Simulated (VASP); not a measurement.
# Si15C15Se (a cell with a defect) in VASP: electric field gradients with PBE

Aim: the electric field gradients of Si15C15Se (a cell with a defect) with PBE.

Everything below comes from runs of VASP 6.6.1. Logs are shortened: lines on timing, memory, paths and dates and some standing lists are left out, and cuts for length are marked.

### Step 1. The cell of the first run

The cell holds a defect, 31 atoms: a = 7.586 Å, b = 7.586 Å, c = 7.586 Å, α = 109.47°, β = 109.47°, γ = 109.47°.

### Step 2. Electric field gradients, PBE, collinear spin

INCAR

```
SYSTEM = Si15C15Se
ALGO     = Normal         ! electronic algorithm
EDIFF    = 1E-8           ! SCF threshold, eV
ENCUT    = 520            ! plane-wave cutoff, eV
GGA      = PE             ! functional
GGA_COMPAT= .FALSE.      
ISIF     = 2              ! what is computed and relaxed
ISMEAR   = -1             ! smearing method
ISPIN    = 2              ! spin polarisation
KPAR     = 2            
LASPH    = .TRUE.         ! aspherical terms in the spheres
LCHARG   = .FALSE.        ! write CHGCAR
LEFG     = .TRUE.       
LORBIT   = 11             ! projections on sites
LREAL    = .FALSE.        ! projectors in reciprocal space
LWAVE    = .FALSE.        ! write WAVECAR
MAGMOM   = -0.01 0 0 0.01 0 0 0 0 0 0 0 0.01 0 0 0 0.03 -0.03 0.03 0.03 -0.03 -0.39 0.4 0.03 0.03 0.4 -0.03 0.01 0.03 0.03 0.01 0 ! initial moments
NBANDS   = 88             ! bands
NCORE    = 2            
NELECT   = 125.0        
NELM     = 200            ! most SCF steps
NUPDOWN  = 1.0            ! fixed moment
PREC     = Accurate       ! precision mode
SIGMA    = 0.01           ! smearing width, eV
```

KPOINTS

```
Automatic mesh
0
Gamma
  2 2 2
  0.5 0.5 0.5
```

POSCAR

```
Si15C15Se
1.0
   -4.3797049987      4.3797049987     -4.3797049987
    4.3797049987      4.3797049987      4.3797049987
    4.3797049987     -4.3797049987     -4.3797049987
Si Se C
15 1 15
Direct
    0.0009845508      0.0010970937      0.7229980331
   -0.0051340578      0.2491773802      0.4944998712
   -0.0051187552      0.4960745063      0.2480343829
    0.0014887409      0.7246812896      0.0004043288
    0.2490623856     -0.0050242636      0.4945001862
    0.2489183654      0.4956197616     -0.0059388598
    0.2462131852      0.7456912680      0.7446337455
    0.4959577727     -0.0050065831      0.2480291553
    0.4955124941      0.2490384786     -0.0059324015
    0.4992565808      0.4993604177      0.7485905566
    0.4987858509      0.7488742587      0.4979341981
    0.7245861578      0.0016010145      0.0004028713
    0.7455840721      0.2463344052      0.7446381075
    0.7487530756      0.4988993350      0.4979271560
    0.7456622085      0.7457721631      0.2452749775
    0.0708221556      0.0708941198      0.0691908595
   -0.0048331190      0.2495585186      0.7438647617
   -0.0008553804      0.4983758139      0.4972256361
   -0.0048936947      0.7451726433      0.2484781768
    0.2494465253     -0.0047134493      0.7438747821
    0.2469909996      0.2471053461      0.5277826604
    0.2462781197      0.5277750474      0.2456190659
    0.2495459052      0.7449532343     -0.0057242635
    0.4982629464     -0.0007410687      0.4972253989
    0.5276610713      0.2463914682      0.2456230080
    0.4983229927      0.4984379910     -0.0013717397
    0.4987728564      0.7479445105      0.7468901366
    0.7450719239     -0.0047743371      0.2484862968
    0.7448418562      0.2496616340     -0.0057229110
    0.7478309305      0.4988759062      0.7468854951
    0.7475374602      0.7476550730      0.4975041063
```

Potentials or basis: VASP PAW PBE potentials, release 64 (Si, Se, C).

Launch:

```console
$ cat potpaw_PBE.64/Si/POTCAR potpaw_PBE.64/Se/POTCAR potpaw_PBE.64/C/POTCAR > POTCAR
$ mpirun -np 4 vasp_std > vasp.out
```

OUTCAR:

```text
SYSTEM = Si15C15Se
   EDIFF = 1E-8
   ENCUT = 520
   GGA = PE
   ISIF = 2
   ISMEAR = -1
   ISPIN = 2
   LASPH = .TRUE.
   LORBIT = 11
   LREAL = .FALSE.
   NELECT = 125.0
   NELM = 200
   NUPDOWN = 1.0
   PREC = Accurate

 ion  position               nearest neighbor table
   1  0.001  0.001  0.723-  20 1.85  17 1.85  31 1.86  16 2.33   5 2.95   2 2.95  15 2.96   6 3.07
                             9 3.07   7 3.11  13 3.11  14 3.12  11 3.12
   2  0.995  0.249  0.494-  21 1.85  18 1.87  17 1.89  28 1.90   1 2.95   3 3.06  12 3.07  14 3.07
                             7 3.08   8 3.09  13 3.09   6 3.09  15 3.12  10 3.12
   3  0.995  0.496  0.248-  22 1.85  18 1.87  19 1.89  29 1.90   4 2.95   2 3.06  12 3.07  14 3.07
                             7 3.08  15 3.09   5 3.09   9 3.09  13 3.12  11 3.12   6 3.15
   4  0.001  0.725  0.000-  23 1.85  19 1.85  30 1.86  16 2.33   3 2.95   6 2.95  13 2.97   5 3.07
                             8 3.07   7 3.11  15 3.11  10 3.12  14 3.12
   5  0.249  0.995  0.495-  21 1.85  24 1.87  20 1.89  19 1.90   1 2.95   8 3.06   4 3.07  11 3.07
                            13 3.08   3 3.09   7 3.09   9 3.09  15 3.12  10 3.12
   6  0.249  0.496  0.994-  22 1.85  26 1.87  23 1.89  17 1.90   4 2.95   9 3.05   1 3.07  10 3.07
                            15 3.08   8 3.09   7 3.09   2 3.09  13 3.12  11 3.12   3 3.15
   7  0.246  0.746  0.745-  18 1.88  20 1.89  23 1.89  27 1.90  12 2.97   2 3.08   3 3.08  14 3.08
                            11 3.09  10 3.09   5 3.09   6 3.09   4 3.11   1 3.11   9 3.12   8 3.12
   8  0.496  0.995  0.248-  25 1.85  24 1.87  28 1.89  23 1.90  12 2.95   5 3.06   4 3.07  11 3.07
                            13 3.08  15 3.09   2 3.09   6 3.09   7 3.12  14 3.12   9 3.15
   9  0.496  0.249  0.994-  25 1.85  26 1.87  29 1.89  20 1.90  12 2.95   6 3.05   1 3.07  10 3.07
                            15 3.08   3 3.09  13 3.09   5 3.09   7 3.12  14 3.12   8 3.15
  10  0.499  0.499  0.749-  21 1.85  30 1.89  27 1.89  26 1.90   9 3.07   6 3.07  15 3.08  13 3.09
                             7 3.09  14 3.10  11 3.10   4 3.12  12 3.12   5 3.12   2 3.12
  11  0.499  0.749  0.498-  22 1.85  27 1.89  31 1.89  24 1.90   5 3.07   8 3.07  13 3.08   7 3.09
                            15 3.09  14 3.10  10 3.10   1 3.12  12 3.12   6 3.12   3 3.12
  12  0.725  0.002  0.000-  29 1.85  28 1.85  27 1.86  16 2.33   8 2.95   9 2.95   7 2.97   2 3.07
                             3 3.07  13 3.11  15 3.11  10 3.12  11 3.12
  13  0.746  0.246  0.745-  24 1.88  17 1.89  29 1.89  30 1.90   4 2.97   5 3.08   8 3.08  11 3.08
                            14 3.09  10 3.09   2 3.09   9 3.09  12 3.11   1 3.11   6 3.12   3 3.12
  14  0.749  0.499  0.498-  25 1.85  30 1.89  31 1.89  18 1.90   2 3.07   3 3.07   7 3.08  13 3.09
[... 5 lines left out ...]
  18  0.999  0.498  0.497-   2 1.87   3 1.87   7 1.88  14 1.90
  19  0.995  0.745  0.248-   4 1.85  15 1.89   3 1.89   5 1.90
  20  0.249  0.995  0.744-   1 1.85   7 1.89   5 1.89   9 1.90
  21  0.247  0.247  0.528-  10 1.85   2 1.85   5 1.85
  22  0.246  0.528  0.246-   3 1.85  11 1.85   6 1.85
  23  0.250  0.745  0.994-   4 1.85   7 1.89   6 1.89   8 1.90
  24  0.498  0.999  0.497-   5 1.87   8 1.87  13 1.88  11 1.90
  25  0.528  0.246  0.246-   8 1.85  14 1.85   9 1.85
  26  0.498  0.498  0.999-   9 1.87   6 1.87  15 1.87  10 1.90
  27  0.499  0.748  0.747-  12 1.86  11 1.89  10 1.89   7 1.90
  28  0.745  0.995  0.248-  12 1.85  15 1.89   8 1.89   2 1.90
  29  0.745  0.250  0.994-  12 1.85  13 1.89   9 1.89   3 1.90
  30  0.748  0.499  0.747-   4 1.86  14 1.89  10 1.89  13 1.90
  31  0.748  0.748  0.498-   1 1.86  11 1.89  14 1.89  15 1.90

  LATTYP: Found a body centered cubic cell.
 ALAT       =     8.7594099974

  Lattice vectors:

 A1 = (  -4.3797049987,   4.3797049987,  -4.3797049987)
 A2 = (   4.3797049987,   4.3797049987,   4.3797049987)
 A3 = (   4.3797049987,  -4.3797049987,  -4.3797049987)

Analysis of symmetry for initial positions (statically):
=====================================================================
 Subroutine PRICEL returns:
 Original cell was already a primitive cell.

 Routine SETGRP: Setting up the symmetry group for a
 body centered cubic supercell.

 Subroutine GETGRP returns: Found  1 space group operations
 (whereof  1 operations were pure point group operations)
 out of a pool of 48 trial point group operations.

The static configuration has the point symmetry C_1 .

Analysis of symmetry for dynamics (positions and initial velocities):
=====================================================================
 Subroutine PRICEL returns:
 Original cell was already a primitive cell.

 Routine SETGRP: Setting up the symmetry group for a
 body centered cubic supercell.
[... 212 lines left out ...]
 k-point     1 :       0.2500    0.2500    0.2500
  band No.  band energies     occupation
      1      -6.9618      1.00000
      2      -6.5914      1.00000
      3      -6.5522      1.00000
      4      -6.2626      1.00000
      5      -4.8870      1.00000
      6      -3.9539      1.00000
[... 297 lines left out ...]
     73      12.9619      0.00000
     74      12.9846      0.00000
 Fermi energy:         8.1843787131

 spin component 2

 k-point     1 :       0.2500    0.2500    0.2500
  band No.  band energies     occupation
      1      -6.9293      1.00000
      2      -6.5632      1.00000
      3      -6.5142      1.00000
      4      -6.2177      1.00000
      5      -4.8465      1.00000
      6      -3.9288      1.00000
[... 297 lines left out ...]
     73      12.9778      0.00000
     74      13.0091      0.00000
 [bands above 74 left out]

------------------------ aborting loop because EDIFF is reached ----------------------------------------

  FORCE on cell =-STRESS in cart. coord.  units (eV):
  Direction    XX          YY          ZZ          XY          YZ          ZX
  --------------------------------------------------------------------------------------
  -------------------------------------------------------------------------------------
  Total        2.0402289      1.4405879      2.0347976     -3.6515484      3.6540360      3.8235038
  in kB        9.7273584      6.8684029      9.7014629    -17.4097715     17.4216320     18.2296169
  external PRESSURE =       8.7657414 kB  Pullay stress =       0.0000000 kB

 VOLUME and BASIS-vectors are now :
 -----------------------------------------------------------------------------
  energy-cutoff  :      520.00
  volume of cell :      336.04
      direct lattice vectors                 reciprocal lattice vectors
    -4.379704999  4.379704999 -4.379704999     0.000000000  0.114162940 -0.114162940
     4.379704999  4.379704999  4.379704999     0.114162940  0.114162940  0.000000000
     4.379704999 -4.379704999 -4.379704999     0.114162940  0.000000000 -0.114162940

 POSITION                                       TOTAL-FORCE (eV/Angst)
 -----------------------------------------------------------------------------------
      3.16701     -3.15740     -3.16603         0.003038     -0.059235     -0.002652
     -1.10013      3.28278     -5.43166         0.012369     -0.015422      0.046447
     -1.09831      5.44363     -3.27094         0.020515     -0.081887      0.023351
      3.16914      3.17864      3.16560        -0.000223     -0.005604      0.076158
      5.43265      3.28276      1.10112        -0.046223     -0.015223     -0.012330
      5.43417     -1.09284     -3.27322        -0.078405      0.010815      0.015145
[... 23 lines left out ...]
      2.18079      2.18907     -4.36149        -0.026541     -0.027088     -0.013758
      2.17944      4.36958     -2.17841        -0.026799      0.011340      0.026122
 -----------------------------------------------------------------------------------
    total drift:                               -0.000248     -0.000261      0.000251

  FREE ENERGIE OF THE ION-ELECTRON SYSTEM (eV)
  ---------------------------------------------------
  free  energy   TOTEN  =      -231.9689506853 eV

  energy  without entropy=     -231.9689506853  energy(sigma->0) =     -231.96895069

 Electric field gradients (V/A^2)
---------------------------------------------------------------------
 ion       V_xx      V_yy      V_zz      V_xy      V_xz      V_yz
---------------------------------------------------------------------
   1      -0.852     1.710    -0.858   -29.795   -33.976    29.803
   2       2.962     4.256    -7.218    -2.022    -9.775     3.071
   3       2.804    -6.952     4.148     9.843     1.044     3.123
   4      -1.040    -0.738     1.778    34.453    29.488    29.856
   5      -7.219     4.257     2.962    -3.062    -9.779     2.022
   6      -7.088     2.853     4.235     9.855     3.168     1.654
[... 23 lines left out ...]
  30      -0.452    -0.370     0.822     3.148    -0.652    -0.688
  31      -0.494     0.990    -0.496     0.646    -3.171    -0.645
---------------------------------------------------------------------

 Electric field gradients after diagonalization (V/A^2)
 (convention: |V_zz| > |V_xx| > |V_yy|)
----------------------------------------------------------------------
 ion       V_xx      V_yy      V_zz     asymmetry (V_yy - V_xx)/ V_zz
----------------------------------------------------------------------
   1     -34.831   -27.558    62.389       0.117
   2      10.648     2.647   -13.294       0.602
   3      10.038     3.280   -13.317       0.507
   4     -35.345   -27.198    62.544       0.130
   5      10.647     2.651   -13.297       0.601
   6      10.467     2.884   -13.350       0.568
[... 23 lines left out ...]
  30       3.127     0.433    -3.559       0.757
  31       3.076     0.591    -3.666       0.678
----------------------------------------------------------------------

           NMR quadrupolar parameters

 Cq : quadrupolar parameter    Cq=e*Q*V_zz/h
 eta: asymmetry parameters     (V_yy - V_xx)/ V_zz
 Q  : nuclear electric quadrupole moment in mb (millibarn)
----------------------------------------------------------------------
 ion       Cq(MHz)       eta       Q (mb)
----------------------------------------------------------------------
   1       0.151       0.117       1.000
   2      -0.032       0.602       1.000
   3      -0.032       0.507       1.000
   4       0.151       0.130       1.000
   5      -0.032       0.601       1.000
   6      -0.032       0.568       1.000
[... 23 lines left out ...]
  30      -0.009       0.757       1.000
  31      -0.009       0.678       1.000
----------------------------------------------------------------------

 total charge

# of ion       s       p       d       tot
------------------------------------------
    1        0.722   0.950   0.000   1.671
    2        0.706   0.974   0.000   1.680
    3        0.706   0.975   0.000   1.681
    4        0.722   0.949   0.000   1.671
    5        0.706   0.974   0.000   1.680
    6        0.706   0.974   0.000   1.680
[... 23 lines left out ...]
   30        0.837   1.693   0.000   2.530
   31        0.837   1.693   0.000   2.530
--------------------------------------------------
tot         24.792  42.023   0.075  66.891

 magnetization (x)

# of ion       s       p       d       tot
------------------------------------------
    1       -0.002  -0.015   0.000  -0.017
    2        0.002   0.006   0.000   0.008
    3       -0.002  -0.005   0.000  -0.007
    4        0.002   0.014   0.000   0.016
    5        0.002   0.006   0.000   0.008
    6       -0.002  -0.006   0.000  -0.008
[... 23 lines left out ...]
   30        0.001   0.007   0.000   0.008
   31       -0.000  -0.001   0.000  -0.002
--------------------------------------------------
tot          0.046   0.456   0.005   0.507
```

Run time: 3.7 min. Hardware: 4 MPI ranks of AMD EPYC 7R43 (Zen 3), shared host; peak memory 0.37 GiB.

Results:

| Property | Result |
| --- | --- |
| Free energy | -231.9690 eV |
| Largest force | 0.195 eV/Å |
| Net moment | 1.00 μB per cell |
| Site moments | Si -0.02, +0.01, -0.01, +0.02, +0.00 (each value once); Se +0.03; C -0.02, +0.03, -0.33, +0.34, +0.01, -0.00 (each value once) μB |
| Largest electric field gradient by atom | Si +62.4, -13.3, +62.5, -7.4, -13.4, -13.8, +62.6, -7.3, +7.4 (each value once); Se +23.9; C +1.9, -2.4, +1.7, +38.1, +37.3, +2.0, -2.6, -3.6, -3.7 (each value once) V/Å² |
| Valence electrons inside the program's atomic spheres | Si 1.67, 1.68, 1.66 (each value once); Se 3.95; C 2.54, 2.46, 2.53 (each value once) |

Forces on the atoms (eV/Å):
```
Si   0.003 -0.059 -0.003
Si   0.012 -0.015  0.046
Si   0.021 -0.082  0.023
Si   0.000 -0.006  0.076
Si  -0.046 -0.015 -0.012
Si  -0.078  0.011  0.015
Si  -0.037  0.021 -0.027
Si  -0.024 -0.082 -0.022
Si  -0.016  0.010  0.078
Si   0.058  0.061 -0.056
Si   0.066  0.062 -0.059
Si  -0.075 -0.005 -0.001
Si   0.026  0.020  0.037
Si   0.059  0.062 -0.067
Si   0.026 -0.031 -0.025
Se   0.054  0.029 -0.049
C    0.059  0.033  0.003
C    0.014 -0.022  0.037
C    0.054  0.000 -0.042
C   -0.005  0.033 -0.058
C   -0.127  0.079  0.126
C   -0.121 -0.097 -0.099
C    0.008  0.071 -0.039
C   -0.036 -0.022 -0.014
C    0.098 -0.096  0.121
C   -0.033  0.013  0.032
C    0.014 -0.028  0.027
C    0.041 -0.001 -0.052
C    0.039  0.071 -0.009
C   -0.027 -0.027 -0.014
C   -0.027  0.011  0.026
```

Electric field gradients, principal values (V/Å²):
```csv
atom,least,middle,greatest (by size)
1 Si,-27.558,-34.831,62.389
2 Si,2.647,10.648,-13.294
3 Si,3.280,10.038,-13.317
4 Si,-27.198,-35.345,62.544
5 Si,2.651,10.647,-13.297
6 Si,2.884,10.467,-13.350
7 Si,0.562,6.793,-7.355
8 Si,3.276,10.046,-13.322
9 Si,2.887,10.465,-13.352
10 Si,5.020,8.763,-13.783
11 Si,4.803,8.947,-13.750
12 Si,-27.213,-35.341,62.553
13 Si,0.560,6.775,-7.336
14 Si,4.804,8.957,-13.760
15 Si,-0.176,-7.230,7.406
16 Se,-10.963,-12.976,23.939
17 C,-0.409,-1.471,1.880
18 C,0.111,2.336,-2.448
19 C,-0.638,-1.043,1.680
20 C,-0.412,-1.471,1.883
21 C,-18.606,-19.530,38.135
22 C,-18.222,-19.065,37.287
23 C,-0.572,-1.421,1.993
24 C,0.112,2.333,-2.445
25 C,-18.222,-19.063,37.285
26 C,0.076,2.531,-2.607
27 C,0.433,3.128,-3.561
28 C,-0.633,-1.045,1.678
29 C,-0.567,-1.420,1.988
30 C,0.433,3.127,-3.559
31 C,0.591,3.076,-3.666
```

Caveat: the k points lie up to 0.51 Å⁻¹ apart; the cell carries a net charge on a neutralising background, which shifts energy and pressure; the cell is charged against a uniform background, so pressure and absolute levels hang on convention; without QUAD_EFG the Cq values of the log hold for a quadrupole moment of 1 mb, not for the nuclei; the total moment is fixed, so each spin has its own Fermi level and the state may be an excited one.
